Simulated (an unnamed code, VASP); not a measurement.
## Cross-check of AlRu between VASP and the unnamed code

Wanted: the spread between two codes on one cell, functional and k mesh. The cell is taken from a series of runs on this material, whose earlier steps may have relaxed, scaled, displaced or heated it; both programs get it as it stands.

Calculated with the unnamed code; plane waves, with VASP 6.6.1 beside it; PBEsol.

**1. Starting point**

Symmetry: R-3m, No. 166, trigonal system. Conventional cell: a = 4.293 Å, b = 4.293 Å, c = 5.095 Å, α = 90.00°, β = 90.00°, γ = 120.00°. Nearest to Al lie 8 Ru at 2.55 to 2.62 Å. Ru has 8 Al at 2.55 to 2.62 Å nearest. Farther neighbours are not listed.

**2. The unnamed code: zone-centre phonons, PBEsol**

The unnamed code runs on its PAW soft_1 files.

Second derivatives magnify differences that forces hide, and they need a tight electronic threshold.

input.yaml

```yaml
crystal:
  lattice:
    - [3.0041743695, -0.0313522072, -0.0313522072]
    - [-0.0313522072, 3.0041743695, -0.0313522072]
    - [-0.0313522072, -0.0313522072, 3.0041743695]
  atoms:
    - { symbol: Al, position: [0.0, 0.0, 0.0] }
    - { symbol: Ru, position: [0.5, 0.5, 0.5] }
kpoints:
  mp_grid: { grid: [16, 16, 16] }
hamiltonian:
  xc: pbesol
  pseudopotentials: { kind: paw, paw: { folder: soft_1 }, xc_functional: pbe }
scf:
  occupations: { method: methfessel_paxton, width: 0.2 }
output:
  eigenvalues: true
phonons:
  method: dfpt
```

Command:

```sh
dft run input.yaml --threads 4 --pin off --max-ram 10240MiB --backend cpu --events-out ev --progress --plain --runs-dir out
```

Numbers of over 12 decimals in the logs are rounded to 6 here.

The log of the run:

```text
Engine: dft, aarch64-unknown-linux-gnu
Pseudopotentials: kind: paw
Pseudopotential: Al, paw, valence charge 3, recommended cutoff 420 eV (normal), soft_1/Al.paw
Pseudopotential: Ru, paw, valence charge 16, recommended cutoff 420 eV (normal), soft_1/Ru.paw
Functional definition: PBEsol
  exchange = pbesol_x
  correlation = pbesol_c
Crystal: 2 atoms, lattice volume = 27.104 Å³
Basis set: ecut = 420 eV, 503 PW (Γ), exchange–correlation on 48×48×48 points (8 copies of the dense FFT grid, shifted against one another)
Bands: 14, of which v1, the nominal top of the filled ones, is band 10 counted from 1 (9 counted from 0)
Symmetry: 12 space group operations
k-points: 1098 of 4096 (irreducible under 2 space group operations, time reversal used)
Non-local potential: Al, projectors of the file, l = 0: 2, l = 1: 2, l = 2: 1
Non-local potential: Ru, projectors of the file, l = 0: 3, l = 1: 2, l = 2: 2, l = 3: 1
PAW form: soft (Blöchl's): semilocal exchange-correlation on the pseudo side does not see the compensation charge
PAW frozen core: Al, regenerated for the run's functional, and the local potential with it (the file was generated under x = pbe(κ = 0.804, μ = 0.219515), c = pbe(β = 0.066725))
PAW frozen core: Ru, regenerated for the run's functional, and the local potential with it (the file was generated under x = pbe(κ = 0.804, μ = 0.219515), c = pbe(β = 0.066725))
PAW one-centre angular grid: Al, 110 points (default); XC on 64 Gauss nodes
PAW one-centre angular grid: Ru, 590 points (default); XC on 64 Gauss nodes
Initial density: superposition of atomic densities (chi_scale 0.1, normalization cell, long waves kept (reshape's long-wave potential 0.00 eV rms))
Initial wavefunctions: pseudopotential atomic-orbital guess
Functional: x = pbesol(κ = 0.804, μ = 0.123457), c = pbesol(β = 0.046)
SCF iter   1: F=—  HF=-6343.348326 eV  |F-HF|=—  |Δ(HF+E_count)|=         —  Δρ=1.15e-1  dr2=4.33e0  ethr=3.10e-3  ⟨swp⟩=4.8  Hψ=72062  notcnv=0
preconditioner: auto → none  [metal: Δε(μ)=0.002 eV  Ē_g=8.665 eV  σ=0.200 eV  W_gap=0.01  n_scr=6 (ndim 8)  ℏωp=23.7 eV  f_vac=0.000  D(μ)=1.50/eV (n_scr^D=18)  sad-step TF]
SCF iter   2: F=—  HF=-6342.689402 eV  |F-HF|=—  |Δ(HF+E_count)|=   6.59e-1  S|Δr|=    0.00e0  Δρ=6.86e-2  dr2=1.60e0  ethr=3.10e-3  ⟨swp⟩=3.0  Hψ=35907  notcnv=0  defer=66
SCF iter   3: F=—  HF=-6342.321856 eV  |F-HF|=—  |Δ(HF+E_count)|=   3.68e-1  S|Δr|=    0.00e0  Δρ=3.84e-3  dr2=3.95e-3  ethr=3.10e-3  ⟨swp⟩=2.2  Hψ=26092  notcnv=0  defer=66
SCF iter   4: F=—  HF=-6342.321274 eV  |F-HF|=—  |Δ(HF+E_count)|=   5.83e-4  S|Δr|=    0.00e0  Δρ=4.90e-4  dr2=1.37e-5  ethr=2.08e-5  ⟨swp⟩=1.7  Hψ=25982  notcnv=0  defer=66
SCF iter   5: F=—  HF=-6342.321286 eV  |F-HF|=—  |Δ(HF+E_count)|=   1.27e-5  S|Δr|=    0.00e0  Δρ=1.46e-4  dr2=3.91e-6  ethr=7.20e-8  ⟨swp⟩=2.0  Hψ=25806  notcnv=0  defer=66
SCF iter   6: F=—  HF=-6342.321285 eV  |F-HF|=—  |Δ(HF+E_count)|=   1.35e-6  S|Δr|=    0.00e0  Δρ=2.05e-5  dr2=4.65e-8  ethr=2.06e-8  ⟨swp⟩=2.7  Hψ=25018  notcnv=0  defer=66
SCF iter   7: F=—  HF=-6342.321284 eV  |F-HF|=—  |Δ(HF+E_count)|=   1.08e-6  S|Δr|=    0.00e0  Δρ=4.54e-6  dr2=4.95e-9  ethr=2.45e-10  ⟨swp⟩=2.9  Hψ=27796  notcnv=0  defer=66
SCF iter   8: F=-6342.321284 eV  HF=-6342.321284 eV  |F-HF|=0.00e0  |Δ(HF+E_count)|=   1.40e-9  S|Δr|=    0.00e0  Δρ=2.20e-7  dr2=8.07e-12  ethr=1.00e-12  ⟨swp⟩=4.6  Hψ=77098  notcnv=0
the search or the solves at the SCF's close seem to have found levels that the self-consistency loop had missed (the run counts 2). By its estimate they hold under 1e-12 electrons; where the run keeps them, the occupations were computed again with them
SCF 1 converged in 8 iterations: F = -6342.321284 eV  dr2 = 8.07e-12
  greatest PAW one-centre occupation: 1.000 electrons in one spin orbital (limit 2), on the Ru atom at site 1 (counted from 0), in its partial waves of l = 0
DFPT response loops at Γ: preconditioner auto → Kerker (q_TF=auto, 2.571 Å⁻¹) (partly filled bands, converged f_vac=0.000); β = 1.00, the filter's whole step (`scf.mixing.beta` (0.50) is not read by the response loops under this deck's `scf.mixing.preconditioner`; to damp them name `kerker` or `kerker_dos`, under which they read `scf.mixing.beta`, and type it under 1.00, their step now; both keys bind the ground state too); Broyden in place of MSR1
SCF converged after 8 iterations
Stability not checked: this state was not tested for a lower state beside it, because cold or Methfessel-Paxton smearing, or corrected tetrahedra, fill the levels in a way that the test cannot read (fill_not_monotonic; see scf.lower_state_search)
Free energy (F): -6342.321284 eV
Harris-Foulkes:  -6342.321284 eV  (|F-HF|=0.00e0)
Internal energy: -6342.320018 eV  (E = F + TS)
E sigma→0 (E₀):  -6342.320968 eV
Entropy (-TS):   -0.001266 eV (-0.633 meV/atom)
Fermi energy:    15.656536 eV
--- Per-component energies (eV) ---
  E_band       = -127.908521
  E_kinetic    = 487.225488
  E_local      = -1824.264531  (includes V_loc(G=0)·N_el)
  E_nonlocal   = 427.340628
  E_hartree    = 660.135717
  E_xc         = -207.875248
  E_vxc        = -245.645882  (∫ρ·V_xc dr)
  E_paw        = -3898.491994  (= ΣΔE_a)
  E_vpaw       = -292.836216  (= ΣTr[D̂ρ^β])
  E_aug_tail   = 0.000630  (compensation charges beyond the density's cutoff)
  E_ewald      = -1986.663145
  E_core_change = 0.272436  (= ΣΔE_core)
  E_smearing   = -0.001266  (= −TS)
  E_closure    = -0.000000  (closes the sum)
  Σ components = -6342.321284   (vs F -6342.321284, Δ=0.00e0)
--- Band table (eV; the first three rows and the last of 1098) ---
  k-point 0: bands = [... 6 lower, 12.1211, 15.7249, 15.8722, 15.8722, 21.6222, 21.6745, 21.6745, 26.5410]
  k-point 1: bands = [... 6 lower, 12.1471, 15.6521, 15.7804, 15.8587, 21.2780, 21.7964, 21.8204, 26.3731]
  k-point 2: bands = [... 6 lower, 12.2223, 15.4168, 15.5375, 15.8687, 20.4292, 22.2241, 22.2261, 25.9220]
  k-point 1097: bands = [... 6 lower, 11.1496, 17.2278, 17.2278, 18.1268, 19.5454, 19.5454, 20.1074, 23.9759]
--- Phonons (Γ-DFPT): 2 representative perturbations + reference, on 1098 of 4096 k-points (Σ response iterations 6) ---
  k mesh reduced under 2 symmetry operations, with k and −k counted as one. Each operation leaves every solved perturbation unchanged. A smaller set is not used because it would not reduce the number of displacements times k-points to solve
  ASR residual: 9.165e-5 → 0.000e0 eV/Å²; symmetrization residual: 1.756e-6 eV/Å²
  ASR residual per site (eV/Å²): 2.31e-5 9.16e-5
  Γ frequencies (cm⁻¹): 0.00 0.00 0.00 289.03 289.03 333.90
  non-analytic LO–TO correction: not included (Born effective charges unavailable; polar crystals: no LO–TO splitting at Γ)
```

The job ended after 28 s (4 threads of Arm Neoverse V1, shared host; peak memory 1.3 GiB).

**3. VASP: zone-centre phonons, PBEsol**

The same cell, functional, mesh and smearing now go to VASP, with its own data sets.

Lines of VASP's logs that name or quote its potential files are left out.

INCAR

```
SYSTEM = AlRu
PREC = Accurate
ENCUT = 500
EDIFF = 1E-08
NELM = 120
ISMEAR = 1
SIGMA = 0.2
LREAL = .FALSE.
ALGO = Normal
GGA = PS
NBANDS = 14
LASPH = .TRUE.
LORBIT = 11
LWAVE = .FALSE.
LCHARG = .FALSE.
ISIF = 2
IBRION = 8
GGA_COMPAT = .FALSE.
KPAR = 2
```

POSCAR

```
AlRu
1.0
    3.0041743695     -0.0313522072     -0.0313522072
   -0.0313522072      3.0041743695     -0.0313522072
   -0.0313522072     -0.0313522072      3.0041743695
Al Ru
1 1
Direct
    0.0000000000      0.0000000000      0.0000000000
    0.5000000000      0.5000000000      0.5000000000
```

KPOINTS

```
Automatic mesh
0
Gamma
16 16 16
0 0 0
```

Potentials, in the order of the species: Al and Ru_pv (PBE family, release 64).

Command:

```sh
mpirun -np 2 vasp_std
```

The log of the run:

```text
[banner, memory and clock lines left out]
running    2 mpi-ranks, on    1 nodes
 distrk:  each k-point on    1 cores,    2 groups
 distr:  one band on    1 cores,    1 groups

 POSCAR found type information on POSCAR AlRu
 POSCAR found :  2 types and       2 ions
|                                                                             |
|               ----> ADVICE to this user running VASP <----                  |
|                                                                             |
|     You enforced a specific xc type in the INCAR file but a different       |
|     [... a line on the potential file left out ...]
|     I HOPE YOU KNOW WHAT YOU ARE DOING!                                     |
|                                                                             |

 LDA part: xc-table for (Slater+PW92), standard interpolation
 POSCAR, INCAR and KPOINTS ok, starting setup
 FFT: planning ... GRIDC
 FFT: planning ... GRID_SOFT
 FFT: planning ... GRID
 WAVECAR not read
 entering main loop
       N       E                     dE             d eps       ncg     rms          rms(c)
DAV:   1     0.109428688289E+03    0.10943E+03   -0.92104E+03 12100   0.109E+03
DAV:   2    -0.144071889464E+02   -0.12384E+03   -0.11811E+03 13008   0.311E+02
DAV:   3    -0.162636217815E+02   -0.18564E+01   -0.18430E+01 14394   0.401E+01
DAV:   4    -0.162788893553E+02   -0.15268E-01   -0.15265E-01 14760   0.369E+00
DAV:   5    -0.162791614589E+02   -0.27210E-03   -0.27209E-03 15008   0.424E-01    0.128E+01
DAV:   6    -0.155977570132E+02    0.68140E+00   -0.31169E+00 12048   0.201E+01    0.241E+00
DAV:   7    -0.155097711812E+02    0.87986E-01   -0.26635E-01 12294   0.604E+00    0.202E+00
DAV:   8    -0.154904431965E+02    0.19328E-01   -0.22761E-02 14862   0.124E+00    0.211E-01
DAV:   9    -0.154901859825E+02    0.25721E-03   -0.71909E-04 14590   0.182E-01    0.137E-01
DAV:  10    -0.154901726696E+02    0.13313E-04   -0.41568E-05 14832   0.754E-02    0.126E-02
DAV:  11    -0.154901708831E+02    0.17865E-05   -0.47506E-06 15150   0.262E-02    0.735E-03
DAV:  12    -0.154901705803E+02    0.30279E-06   -0.17018E-07 14598   0.439E-03    0.121E-03
DAV:  13    -0.154901704821E+02    0.98179E-07   -0.64575E-09 11082   0.947E-04    0.258E-04
DAV:  14    -0.154901704650E+02    0.17184E-07   -0.77567E-10 10608   0.269E-04    0.388E-05
DAV:  15    -0.154901704676E+02   -0.26887E-08   -0.13917E-10  9450   0.998E-05
   1 F= -.15490170E+02 E0= -.15489746E+02  d E =-.127307E-02
 Linear response reoptimize wavefunctions to high precision
DAV:   1    -0.154901704676E+02    0.84583E-10   -0.39773E-11 11010   0.461E-05
 Linear response DOF=           2
 Linear response progress:
  Degree of freedom:   1/  2
       N       E                     dE             d eps       ncg     rms          rms(c)
RMM:   1    -0.653891261815E-02   -0.65389E-02    0.37385E-03 58454   0.107E+00
RMM:   2    -0.605357776745E-02    0.48533E-03   -0.42002E-04 46527   0.146E-01    0.597E-02
RMM:   3    -0.600757850884E-02    0.45999E-04   -0.15821E-04 45192   0.770E-02    0.286E-02
RMM:   4    -0.607516318130E-02   -0.67585E-04   -0.79664E-05 48409   0.518E-02    0.720E-03
RMM:   5    -0.607914123598E-02   -0.39781E-05   -0.25817E-06 46887   0.149E-02    0.183E-03
RMM:   6    -0.608183079863E-02   -0.26896E-05   -0.20513E-07 53189   0.393E-03    0.895E-04
RMM:   7    -0.608064586471E-02    0.11849E-05   -0.21685E-08 50378   0.114E-03    0.131E-04
RMM:   8    -0.608092482220E-02   -0.27896E-06   -0.34710E-09 53822   0.327E-04    0.827E-05
RMM:   9    -0.608103788500E-02   -0.11306E-06   -0.12958E-09 55994   0.107E-04    0.412E-05
RMM:  10    -0.608105352745E-02   -0.15642E-07   -0.18199E-09 56771   0.388E-05    0.341E-06
RMM:  11    -0.608105766402E-02   -0.41366E-08   -0.13636E-09 56134   0.248E-05    0.232E-06
 first order change of Fermi-energy  -0.19987E-03
 force on displaced ion       1 direction 1 :  -7.346  -0.739  -0.739
 Linear response progress:
  Degree of freedom:   2/  2
       N       E                     dE             d eps       ncg     rms          rms(c)
RMM:   1    -0.543177742464E+00   -0.54318E+00    0.37510E+00 31647   0.645E+01
RMM:   2    -0.652077905909E+00   -0.10890E+00   -0.12163E-01 45576   0.311E+00    0.160E-01
RMM:   3    -0.652188834729E+00   -0.11093E-03   -0.20403E-03 54621   0.356E-01    0.907E-02
RMM:   4    -0.651532837863E+00    0.65600E-03   -0.24685E-04 55415   0.149E-01    0.218E-02
RMM:   5    -0.651456324696E+00    0.76513E-04   -0.21751E-05 59070   0.388E-02    0.101E-02
RMM:   6    -0.651392427814E+00    0.63897E-04   -0.24919E-06 60678   0.123E-02    0.114E-03
RMM:   7    -0.651391787948E+00    0.63987E-06   -0.64917E-07 61266   0.285E-03    0.382E-04
RMM:   8    -0.651391915616E+00   -0.12767E-06   -0.21848E-07 61580   0.120E-03    0.133E-04
RMM:   9    -0.651392756223E+00   -0.84061E-06   -0.31140E-07 66205   0.574E-04    0.845E-05
RMM:  10    -0.651394031817E+00   -0.12756E-05   -0.17464E-07 63900   0.367E-04    0.113E-05
RMM:  11    -0.651393963845E+00    0.67972E-07   -0.14631E-07 68202   0.244E-04    0.552E-06
RMM:  12    -0.651393913784E+00    0.50062E-07   -0.73242E-08 64383   0.195E-04    0.298E-06
RMM:  13    -0.651393892740E+00    0.21043E-07   -0.62128E-08 65687   0.163E-04    0.146E-06
RMM:  14    -0.651393902876E+00   -0.10136E-07   -0.46011E-08 67693   0.144E-04    0.129E-06
RMM:  15    -0.651393918788E+00   -0.15912E-07   -0.42114E-08 65226   0.135E-04    0.287E-07
RMM:  16    -0.651393917599E+00    0.11887E-08   -0.35379E-08 59160   0.128E-04    0.421E-07
 first order change of Fermi-energy  -0.47300E-03
 force on displaced ion       2 direction 1 :  -7.350  -0.738  -0.738
 Linear response finished
```

From OUTCAR (step 3):

```text
ion  position               nearest neighbor table
   1  0.000  0.000  0.000-   2 2.55   2 2.55   2 2.62   2 2.62   2 2.62   2 2.62   2 2.62   2 2.62

  LATTYP: Found a trigonal (rhomboedric) cell.
 ALAT       =     3.0045015500
 COS(alpha) =    -0.0207589919

 Subroutine GETGRP returns: Found 12 space group operations
 (whereof 12 operations were pure point group operations)

The static configuration has the point symmetry D_3d.

 Found    417 irreducible k-points:

   k-points           NKPTS =    417   k-points in BZ     NKDIM =    417   number of bands    NBANDS=     14

   dimension x,y,z NGX =    24 NGY =   24 NGZ =   24
   dimension x,y,z NGXF=    48 NGYF=   48 NGZF=   48

   ENCUT  =  500.0 eV  36.75 Ry    6.06 a.u.   5.48  5.48  5.48*2*pi/ulx,y,z

   NELECT =      17.0000    total number of electrons

 k-points in reciprocal lattice and weights: Automatic mesh
   0.00000000  0.00000000  0.00000000       0.000
   0.06250000 -0.00000000  0.00000000       0.001
   0.12500000 -0.00000000  0.00000000       0.001
   0.18750000  0.00000000  0.00000000       0.001
   0.25000000 -0.00000000  0.00000000       0.001
   0.31250000  0.00000000  0.00000000       0.001
   0.37500000  0.00000000  0.00000000       0.001
   0.43750000 -0.00000000  0.00000000       0.001
   0.50000000 -0.00000000  0.00000000       0.001
[...]
-0.43750000  0.50000000  0.43750000       0.001
   0.50000000  0.50000000  0.50000000       0.000

 average (electrostatic) potential at core
       1 -68.5002       2 -68.1999

  Total       -0.9278136     -0.9278136     -0.9278136      0.4722282      0.4722282      0.4722282
  in kB      -54.8452276    -54.8452276    -54.8452276     27.9145115     27.9145115     27.9145115
  external PRESSURE =     -54.8452276 kB  Pullay stress =       0.0000000 kB

  energy-cutoff  :      500.00
  volume of cell :       27.10
      direct lattice vectors                 reciprocal lattice vectors
     3.004174369 -0.031352207 -0.031352207     0.332943449  0.003511314  0.003511314
    -0.031352207  3.004174369 -0.031352207     0.003511314  0.332943449  0.003511314
    -0.031352207 -0.031352207  3.004174369     0.003511314  0.003511314  0.332943449

 POSITION                                       TOTAL-FORCE (eV/Angst)
 -----------------------------------------------------------------------------------
      0.00000      0.00000      0.00000        -0.000000     -0.000000     -0.000000
      1.47073      1.47073      1.47073         0.000000      0.000000      0.000000
 -----------------------------------------------------------------------------------
    total drift:                                0.000000     -0.000000     -0.000000

 Eigenvectors and eigenvalues of the dynamical matrix
 ----------------------------------------------------

   1 f  =   10.063201 THz    63.228958 2PiTHz  335.672262 cm-1    41.618038 meV
             X         Y         Z           dx          dy          dz
      0.000000  0.000000  0.000000     0.512921    0.512921    0.512921
      1.470735  1.470735  1.470735    -0.265038   -0.265038   -0.265038

   2 f  =    8.708385 THz    54.716396 2PiTHz  290.480454 cm-1    36.014970 meV
             X         Y         Z           dx          dy          dz
      0.000000  0.000000  0.000000    -0.683613    0.551794    0.131819
      1.470735  1.470735  1.470735     0.353329   -0.285198   -0.068131

   3 f  =    8.708385 THz    54.716396 2PiTHz  290.480454 cm-1    36.014970 meV
             X         Y         Z           dx          dy          dz
      0.000000  0.000000  0.000000    -0.242473   -0.470790    0.713262
      1.470735  1.470735  1.470735     0.125323    0.243330   -0.368654

   4 f/i=    0.000369 THz     0.002322 2PiTHz    0.012325 cm-1     0.001528 meV
             X         Y         Z           dx          dy          dz
      0.000000  0.000000  0.000000    -0.265038   -0.265038   -0.265038
      1.470735  1.470735  1.470735    -0.512921   -0.512921   -0.512921

   5 f/i=    0.001239 THz     0.007787 2PiTHz    0.041338 cm-1     0.005125 meV
             X         Y         Z           dx          dy          dz
      0.000000  0.000000  0.000000     0.297444   -0.346348    0.048904
      1.470735  1.470735  1.470735     0.575487   -0.670105    0.094618

   6 f/i=    0.001239 THz     0.007787 2PiTHz    0.041338 cm-1     0.005125 meV
             X         Y         Z           dx          dy          dz
      0.000000  0.000000  0.000000     0.228198    0.143495   -0.371693
      1.470735  1.470735  1.470735     0.441513    0.277630   -0.719143

 ELASTIC MODULI CONTR FROM IONIC RELAXATION (kBar)
 Direction    XX          YY          ZZ          XY          YZ          ZX
 --------------------------------------------------------------------------------
 XX           0.0000      0.0000      0.0000      0.0000      0.0000      0.0000
 YY           0.0000      0.0000      0.0000      0.0000      0.0000      0.0000
 ZZ           0.0000      0.0000      0.0000      0.0000      0.0000      0.0000
 XY           0.0000      0.0000      0.0000      0.0000      0.0000      0.0000
 YZ           0.0000      0.0000      0.0000      0.0000      0.0000      0.0000
 ZX           0.0000      0.0000      0.0000      0.0000      0.0000      0.0000
 --------------------------------------------------------------------------------
```

This run has no spin polarisation. Its electron count is odd, so without a moment it is a metal by construction.

**4. Differences**

Known differences besides the potentials themselves: the data sets hold 19 valence electrons in the unnamed code (on its PAW soft_1 files) and 17 in VASP; the cutoff is 420 eV in the unnamed code and 500 eV in VASP; the unnamed code makes its cores anew for this functional, VASP keeps those of its PBE data sets. Total energies have different zeros and are not compared.

Compared:

```tsv
quantity	unnamed code	VASP	difference
optical mode 1 to 2 (cm⁻¹)	289.0	290.5	-0.50 %
optical mode 3 (cm⁻¹)	333.9	335.7	-0.53 %
```

Modes are paired by rising frequency, not by their patterns, so a pair may set unlike modes beside each other; they are those without the splitting of longitudinal modes.

**5. Results**

```yaml
r_m_s_difference_of_the_optical_zone_centre_modes_each_program_s_sorted_by_frequency_zone_centre_phonons_pbesol: 1.6 cm⁻¹
difference_in_optical_mode_3_zone_centre_phonons_pbesol: -0.5 %
```

What this shows: The r.m.s. difference of the optical zone-centre modes, each program's sorted by frequency is 1.6 cm⁻¹ (zone-centre phonons, PBEsol). The data sets hold unlike numbers of valence electrons (19 in the unnamed code and 17 in VASP), so part of the differences may come from the potentials. Among the rows given in per cent, the largest difference of the zone-centre phonons, PBEsol pair is in optical mode 3, -0.5 %. How closely two codes agree says nothing of how well the functional describes the real material.

[Lines on the potential files, build, host, timing and source positions are cut from VASP's logs without a mark.]

[Logs are printed without paths, hosts, clocks, repeated set-up lines and the standing remarks that a program may print on its own settings, such as how far it seeks lower states.]

[Hosts, paths, dates, database ids (printed as entryN), source tags and the programs' standing remarks are cut or masked in the printed files.]

[VASP runs that did not converge can be left out without a line of their own.]
